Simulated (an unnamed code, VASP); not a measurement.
# HfO2 in two plane-wave programs

Aim: how closely do two programs agree when they are given the same cell, functional and k mesh? The cell is taken from a series of runs on this material, whose earlier steps may have relaxed, scaled, displaced or heated it; both programs get it as it stands.

Method: plane waves, with VASP 6.6.1 beside it; LDA, in the unnamed code.

## (1) Starting point

The structure is monoclinic, space group P2_1/c (No. 14). Conventional cell: a = 5.048 Å, b = 5.141 Å, c = 5.216 Å, α = 90.00°, β = 99.58°, γ = 90.00°. Hf has 7 O at 2.03 to 2.20 Å nearest. Nearest to O lie 4 Hf at 2.12 to 2.20 Å. Nearest to O lie 3 Hf at 2.03 to 2.12 Å. Farther neighbours and most contacts between anions are not listed.

## (2) the unnamed code: zone-centre phonons, LDA

The unnamed code runs on its PAW soft_1 files.

Second derivatives magnify differences that forces hide, and they need a tight electronic threshold.

The input, input.yaml:

```yaml
crystal:
  lattice:
    - [5.0477867437, 0.0, -0.0103227367]
    - [0.0, 5.1406316248, 0.0]
    - [-0.857399291, 0.0, 5.145338689]
  atoms:
    - { symbol: Hf, position: [0.2777668036, 0.0427575854, 0.2083402429] }
    - { symbol: Hf, position: [0.7222331964, 0.5427575854, 0.2916597571] }
    - { symbol: Hf, position: [0.7222331964, 0.9572424146, 0.7916597571] }
    - { symbol: Hf, position: [0.2777668036, 0.4572424146, 0.7083402429] }
    - { symbol: O, position: [0.4462666923, 0.7585054525, 0.4812599925] }
    - { symbol: O, position: [0.5537333077, 0.2585054525, 0.0187400075] }
    - { symbol: O, position: [0.5537333077, 0.2414945475, 0.5187400075] }
    - { symbol: O, position: [0.4462666923, 0.7414945475, 0.9812599925] }
    - { symbol: O, position: [0.0728901614, 0.3408263923, 0.337760018] }
    - { symbol: O, position: [0.9271098386, 0.8408263923, 0.162239982] }
    - { symbol: O, position: [0.9271098386, 0.6591736077, 0.662239982] }
    - { symbol: O, position: [0.0728901614, 0.1591736077, 0.837760018] }
kpoints:
  mp_grid: { grid: [4, 4, 4] }
hamiltonian:
  xc: lda
  pseudopotentials: { kind: paw, paw: { folder: soft_1 }, xc_functional: pbe }
scf:
  occupations: { method: fixed }
output:
  eigenvalues: true
phonons:
  method: fd
  supercell: [1, 1, 1]
  amplitude: 0.01
```

The run is started by

```bash
dft run input.yaml --threads 4 --pin off --max-ram 15360MiB --backend cpu --events-out ev --progress --plain --runs-dir out
```

Numbers of over 12 decimals in the logs are rounded to 6 here.

The program printed:

```text
Engine: dft, aarch64-unknown-linux-gnu
Pseudopotentials: kind: paw
Pseudopotential: Hf, paw, valence charge 26, recommended cutoff 420 eV (normal), soft_1/Hf.paw
Pseudopotential: O, paw, valence charge 6, recommended cutoff 420 eV (normal), soft_1/O.paw
Functional definition: SPW92
  exchange = slater_x
  correlation = pw_c
Crystal: 12 atoms, lattice volume = 133.470 Å³
Basis set: ecut = 420 eV, 2599 PW (Γ)
Bands: 92, of which v1, the nominal top of the filled ones, is band 76 counted from 1 (75 counted from 0)
Symmetry: 4 space group operations
k-points: 30 of 64
Non-local potential: Hf, projectors of the file, l = 0: 3, l = 1: 2, l = 2: 2, l = 3: 3
Non-local potential: O, projectors of the file, l = 0: 2, l = 1: 2, l = 2: 1
PAW form: soft (Blöchl's): semilocal exchange-correlation on the pseudo side does not see the compensation charge
PAW frozen core: Hf, regenerated for the run's functional, and the local potential with it (the file was generated under x = pbe(κ = 0.804, μ = 0.219515), c = pbe(β = 0.066725))
PAW frozen core: O, regenerated for the run's functional, and the local potential with it (the file was generated under x = pbe(κ = 0.804, μ = 0.219515), c = pbe(β = 0.066725))
PAW one-centre angular grid: Hf, 590 points (default); XC on 64 Gauss nodes
PAW one-centre angular grid: O, 110 points (default); XC on 64 Gauss nodes
Initial density: superposition of atomic densities (chi_scale 0.1, normalization cell, long waves kept (reshape's long-wave potential 0.02 eV rms))
Initial wavefunctions: pseudopotential atomic-orbital guess
Functional: x = slater, c = lda
SCF iter   1: F=—  HF=-66378.702912 eV  |F-HF|=—  |Δ(HF+E_count)|=         —  Δρ=9.37e-2  dr2=9.95e0  ethr=3.10e-3  ⟨swp⟩=4.4  Hψ=7776  notcnv=0  defer=375
preconditioner: auto → Resta (q_TF=auto, 2.788 Å⁻¹)  ε∞=5.0  [insulator: Δε(μ)=2.981 eV  Ē_g=19.344 eV  n_scr=48 (ndim 8)  ℏωp=38.6 eV  f_vac=0.004  ε∞_Penn≈5.0]
SCF iter   2: F=—  HF=-66376.195783 eV  |F-HF|=—  |Δ(HF+E_count)|=    2.51e0  Δρ=4.19e-2  dr2=2.27e0  ethr=3.10e-3  ⟨swp⟩=2.2  Hψ=5526  notcnv=0  defer=364
SCF iter   3: F=—  HF=-66375.432167 eV  |F-HF|=—  |Δ(HF+E_count)|=   7.64e-1  Δρ=2.23e-2  dr2=7.02e-1  ethr=1.50e-3  ⟨swp⟩=2.0  Hψ=4208  notcnv=0  defer=414
SCF iter   4: F=—  HF=-66375.209049 eV  |F-HF|=—  |Δ(HF+E_count)|=   2.23e-1  Δρ=7.94e-3  dr2=6.04e-2  ethr=4.62e-4  ⟨swp⟩=3.0  Hψ=4861  notcnv=0  defer=416
SCF iter   5: F=—  HF=-66375.227452 eV  |F-HF|=—  |Δ(HF+E_count)|=   1.84e-2  Δρ=4.10e-3  dr2=2.21e-2  ethr=3.98e-5  ⟨swp⟩=2.0  Hψ=4547  notcnv=0  defer=420
SCF iter   6: F=—  HF=-66375.214797 eV  |F-HF|=—  |Δ(HF+E_count)|=   1.27e-2  Δρ=8.01e-4  dr2=8.03e-4  ethr=1.45e-5  ⟨swp⟩=2.0  Hψ=4796  notcnv=0  defer=420
SCF iter   7: F=—  HF=-66375.215841 eV  |F-HF|=—  |Δ(HF+E_count)|=   1.04e-3  Δρ=4.66e-4  dr2=2.50e-4  ethr=5.28e-7  ⟨swp⟩=2.0  Hψ=4807  notcnv=0  defer=418
SCF iter   8: F=—  HF=-66375.215842 eV  |F-HF|=—  |Δ(HF+E_count)|=   1.24e-6  Δρ=2.44e-4  dr2=5.84e-5  ethr=1.65e-7  ⟨swp⟩=2.0  Hψ=4736  notcnv=0  defer=305
SCF iter   9: F=—  HF=-66375.215828 eV  |F-HF|=—  |Δ(HF+E_count)|=   1.38e-5  Δρ=5.35e-5  dr2=3.61e-6  ethr=3.84e-8  ⟨swp⟩=2.0  Hψ=4273  notcnv=0  defer=304
SCF iter  10: F=—  HF=-66375.215823 eV  |F-HF|=—  |Δ(HF+E_count)|=   5.02e-6  Δρ=1.03e-5  dr2=1.54e-7  ethr=2.38e-9  ⟨swp⟩=2.2  Hψ=3759  notcnv=0  defer=304
[...]
SCF 1 converged in 12 iterations: F = -66375.215823 eV  dr2 = 6.27e-10
  greatest PAW one-centre occupation: 0.999 electrons in one spin orbital (limit 2), on the Hf atom at site 2 (counted from 0), in its partial waves of l = 3
Symmetry: 1 space group operations
k-points: 36 of 64 (time reversal used)
Initial density: handed on by an earlier stage of this run
Initial wavefunctions: those handed on with the density
[...]
preconditioner: auto → Resta (q_TF=auto, 2.788 Å⁻¹)  ε∞=5.5  [insulator: Δε(μ)=3.950 eV  Ē_g=18.208 eV  n_scr=48 (ndim 8)  ℏωp=38.6 eV  f_vac=0.066  ε∞_Penn≈5.5]
[...]
preconditioner: auto → Resta (q_TF=auto, 2.788 Å⁻¹)  ε∞=5.5  [insulator: Δε(μ)=3.947 eV  Ē_g=18.208 eV  n_scr=48 (ndim 8)  ℏωp=38.6 eV  f_vac=0.066  ε∞_Penn≈5.5]
[...]
SCF iter   6: F=—  HF=-66375.215090 eV  |F-HF|=—  |Δ(HF+E_count)|=   2.24e-8  Δρ=2.53e-6  dr2=7.40e-9  ethr=2.61e-11  ⟨swp⟩=2.0  Hψ=5690  notcnv=0  defer=358
SCF iter   7: F=—  HF=-66375.215090 eV  |F-HF|=—  |Δ(HF+E_count)|=  2.62e-10  Δρ=7.16e-7  dr2=7.42e-10  ethr=4.87e-12  ⟨swp⟩=2.0  Hψ=5689  notcnv=0  defer=358
SCF iter   8: F=—  HF=-66375.215090 eV  |F-HF|=—  |Δ(HF+E_count)|=  1.46e-11  Δρ=4.61e-7  dr2=2.37e-10  ethr=1.00e-12  ⟨swp⟩=2.0  Hψ=4809  notcnv=0  defer=358
SCF iter   9: F=-66375.215090 eV  HF=-66375.215090 eV  |F-HF|=2.91e-11  |Δ(HF+E_count)|=  5.82e-11  Δρ=1.88e-7  dr2=4.05e-11  ethr=1.00e-12  ⟨swp⟩=5.4  Hψ=14204  notcnv=0
SCF 18 converged in 9 iterations: F = -66375.215090 eV  dr2 = 4.05e-11
iter 1 solved again at ethr=7.06e-11 eV; its pass at ethr=3.10e-3 eV (dr2=1.07e-7 eV) is discarded
SCF iter   1: F=—  HF=-66375.215088 eV  |F-HF|=—  |Δ(HF+E_count)|=         —  Δρ=1.56e-5  dr2=5.44e-8  ethr=7.06e-11  ⟨swp⟩=3.1  Hψ=11923  notcnv=0  defer=358
preconditioner: auto → Resta (q_TF=auto, 2.788 Å⁻¹)  ε∞=5.5  [insulator: Δε(μ)=3.943 eV  Ē_g=18.207 eV  n_scr=48 (ndim 8)  ℏωp=38.6 eV  f_vac=0.066  ε∞_Penn≈5.5]
SCF iter   2: F=—  HF=-66375.215088 eV  |F-HF|=—  |Δ(HF+E_count)|=   5.95e-9  Δρ=8.42e-6  dr2=1.68e-8  ethr=3.58e-11  ⟨swp⟩=1.2  Hψ=2975  notcnv=0  defer=358
SCF iter   3: F=—  HF=-66375.215088 eV  |F-HF|=—  |Δ(HF+E_count)|=   3.04e-9  Δρ=1.54e-6  dr2=3.00e-9  ethr=1.10e-11  ⟨swp⟩=2.0  Hψ=4986  notcnv=0  defer=358
SCF iter   4: F=—  HF=-66375.215088 eV  |F-HF|=—  |Δ(HF+E_count)|=   1.12e-9  Δρ=4.73e-7  dr2=2.03e-10  ethr=1.98e-12  ⟨swp⟩=2.0  Hψ=5112  notcnv=0  defer=358
SCF iter   5: F=-66375.215088 eV  HF=-66375.215088 eV  |F-HF|=5.82e-11  |Δ(HF+E_count)|=    0.00e0  Δρ=2.03e-7  dr2=3.76e-11  ethr=1.00e-12  ⟨swp⟩=6.1  Hψ=14715  notcnv=0
SCF 19 converged in 5 iterations: F = -66375.215088 eV  dr2 = 3.76e-11
SCF converged after 12 iterations
Free energy (F): -66375.215823 eV
Harris-Foulkes:  -66375.215823 eV  (|F-HF|=1.75e-10)
Internal energy: -66375.215823 eV  (E = F + TS)
E sigma→0 (E₀):  -66375.215823 eV
Fermi energy:    13.218278 eV
--- Per-component energies (eV) ---
  E_band       = -114.211420
  E_kinetic    = 2975.530045
  E_local      = -29208.563401  (includes V_loc(G=0)·N_el)
  E_nonlocal   = 749.532980
  E_hartree    = 13882.061596
  E_xc         = -1622.567142
  E_vxc        = -1746.635600  (∫ρ·V_xc dr)
  E_paw        = -31047.420362  (= ΣΔE_a)
  E_vpaw       = -648.204727  (= ΣTr[D̂ρ^β])
  E_aug_tail   = 0.006712  (compensation charges beyond the density's cutoff)
  E_ewald      = -22114.399976
  E_core_change = 10.603724  (= ΣΔE_core)
  E_smearing   = -0.000000  (= −TS)
  E_closure    = -0.000000  (closes the sum)
  Σ components = -66375.215823   (vs F -66375.215823, Δ=0.00e0)
--- Forces (eV/Å), atoms counted from 1 ---
  atom   1  Hf    -0.00020720    -0.00001753    -0.00013546
  atom   2  Hf     0.00020720    -0.00001753     0.00013546
  atom   3  Hf     0.00020720     0.00001753     0.00013546
  atom   4  Hf    -0.00020720     0.00001753    -0.00013546
  atom   5  O     -0.00011493    -0.00000918     0.00015927
  atom   6  O      0.00011493    -0.00000918    -0.00015927
  atom   7  O      0.00011493     0.00000918    -0.00015927
  atom   8  O     -0.00011493     0.00000918     0.00015927
  atom   9  O      0.00007578     0.00005471     0.00002171
  atom  10  O     -0.00007578     0.00005471    -0.00002171
  atom  11  O     -0.00007578    -0.00005471    -0.00002171
  atom  12  O      0.00007578    -0.00005471     0.00002171
  max |Σ_I F_I| component: 0.00e0 eV/Å
--- Band table (eV; the first three rows and the last of 30) ---
  k-point 0: bands = [... 72 lower, 12.6054, 12.7549, 13.0572, 13.2183, 17.6221, 18.3581, 18.4383, 18.7368, ... 12 higher]
  k-point 1: bands = [... 72 lower, 12.3753, 12.6673, 12.8735, 13.0310, 17.7324, 18.1226, 18.3523, 18.7697, ... 12 higher]
  k-point 2: bands = [... 72 lower, 12.3375, 12.3375, 12.7439, 12.7439, 17.9040, 17.9040, 18.4598, 18.4598, ... 12 higher]
  k-point 29: bands = [... 72 lower, 12.1039, 12.1039, 12.5042, 12.5042, 17.7659, 17.7659, 18.4775, 18.4775, ... 12 higher]
--- Phonons: 18 displaced members + reference (amplitude 0.01 Å, Σ member SCF iterations 133) ---
  symmetry images taken by strict's conditions (phonons.symmetry_images: auto; settled by no image being taken that strict refuses)
  ASR residual: 6.969e-4 → 0.000e0 eV/Å²; symmetrization residual: 1.879e-3 eV/Å²
  largest component of a force at the reference: 2.1e-4 eV/Å
  ASR residual per site (eV/Å²): 6.37e-4 6.37e-4 6.37e-4 6.37e-4 3.66e-4 3.66e-4 3.66e-4 3.66e-4 6.97e-4 6.97e-4 6.97e-4 6.97e-4
  Γ frequencies (cm⁻¹): 0.00 0.00 0.00 123.25 131.82 134.99 135.67 148.66 167.80 183.84 235.89 243.78 253.94 255.31 255.36 319.70 331.19 342.29 345.47 360.26 389.94 404.33 404.71 411.52 492.39 499.19 510.26 516.54 552.69 572.51 609.36 634.35 657.89 668.41 736.18 771.86
  density of states and harmonic sums: on the 13×12×12 q-mesh, interpolated from the force constants of a 1×1×1 supercell (no non-analytic term)
  largest difference from the sums on the solved wave vectors: F 4.66e-1 eV, S 6.88e-4 and C_V 2.22e-4 eV/K
  zero-point energy: 0.808990 eV/cell   skipped modes (ω ≤ 0): 244, of them read as no rigid motion or as one in doubt: 241 (4.231e-1 modes/cell left out, lowest -100.76 cm⁻¹)   left out of the sums: 1.18e-2 of the cell's modes: C_V's classical limit lies that fraction below 3 k_B per atom; for a crystal, a wire or a layer, F and S can be off by more, and a phonons.interpolated_qmesh denser along its periods is the remedy for the sampling
```

Run time: 3.7 min. Hardware: 4 threads of Arm Neoverse V1, shared host; peak memory 0.78 GiB.

(Part 1 of 3 ends here.)

[Lines on the potential files, build, host, timing and source positions are cut from VASP's logs without a mark.]

[Logs are printed without paths, hosts, clocks, repeated set-up lines and the standing remarks that a program may print on its own settings, such as how far it seeks lower states.]

[Hosts, paths, dates, database ids (printed as entryN), source tags and the programs' standing remarks are cut or masked in the printed files.]

[VASP runs that did not converge can be left out without a line of their own.]
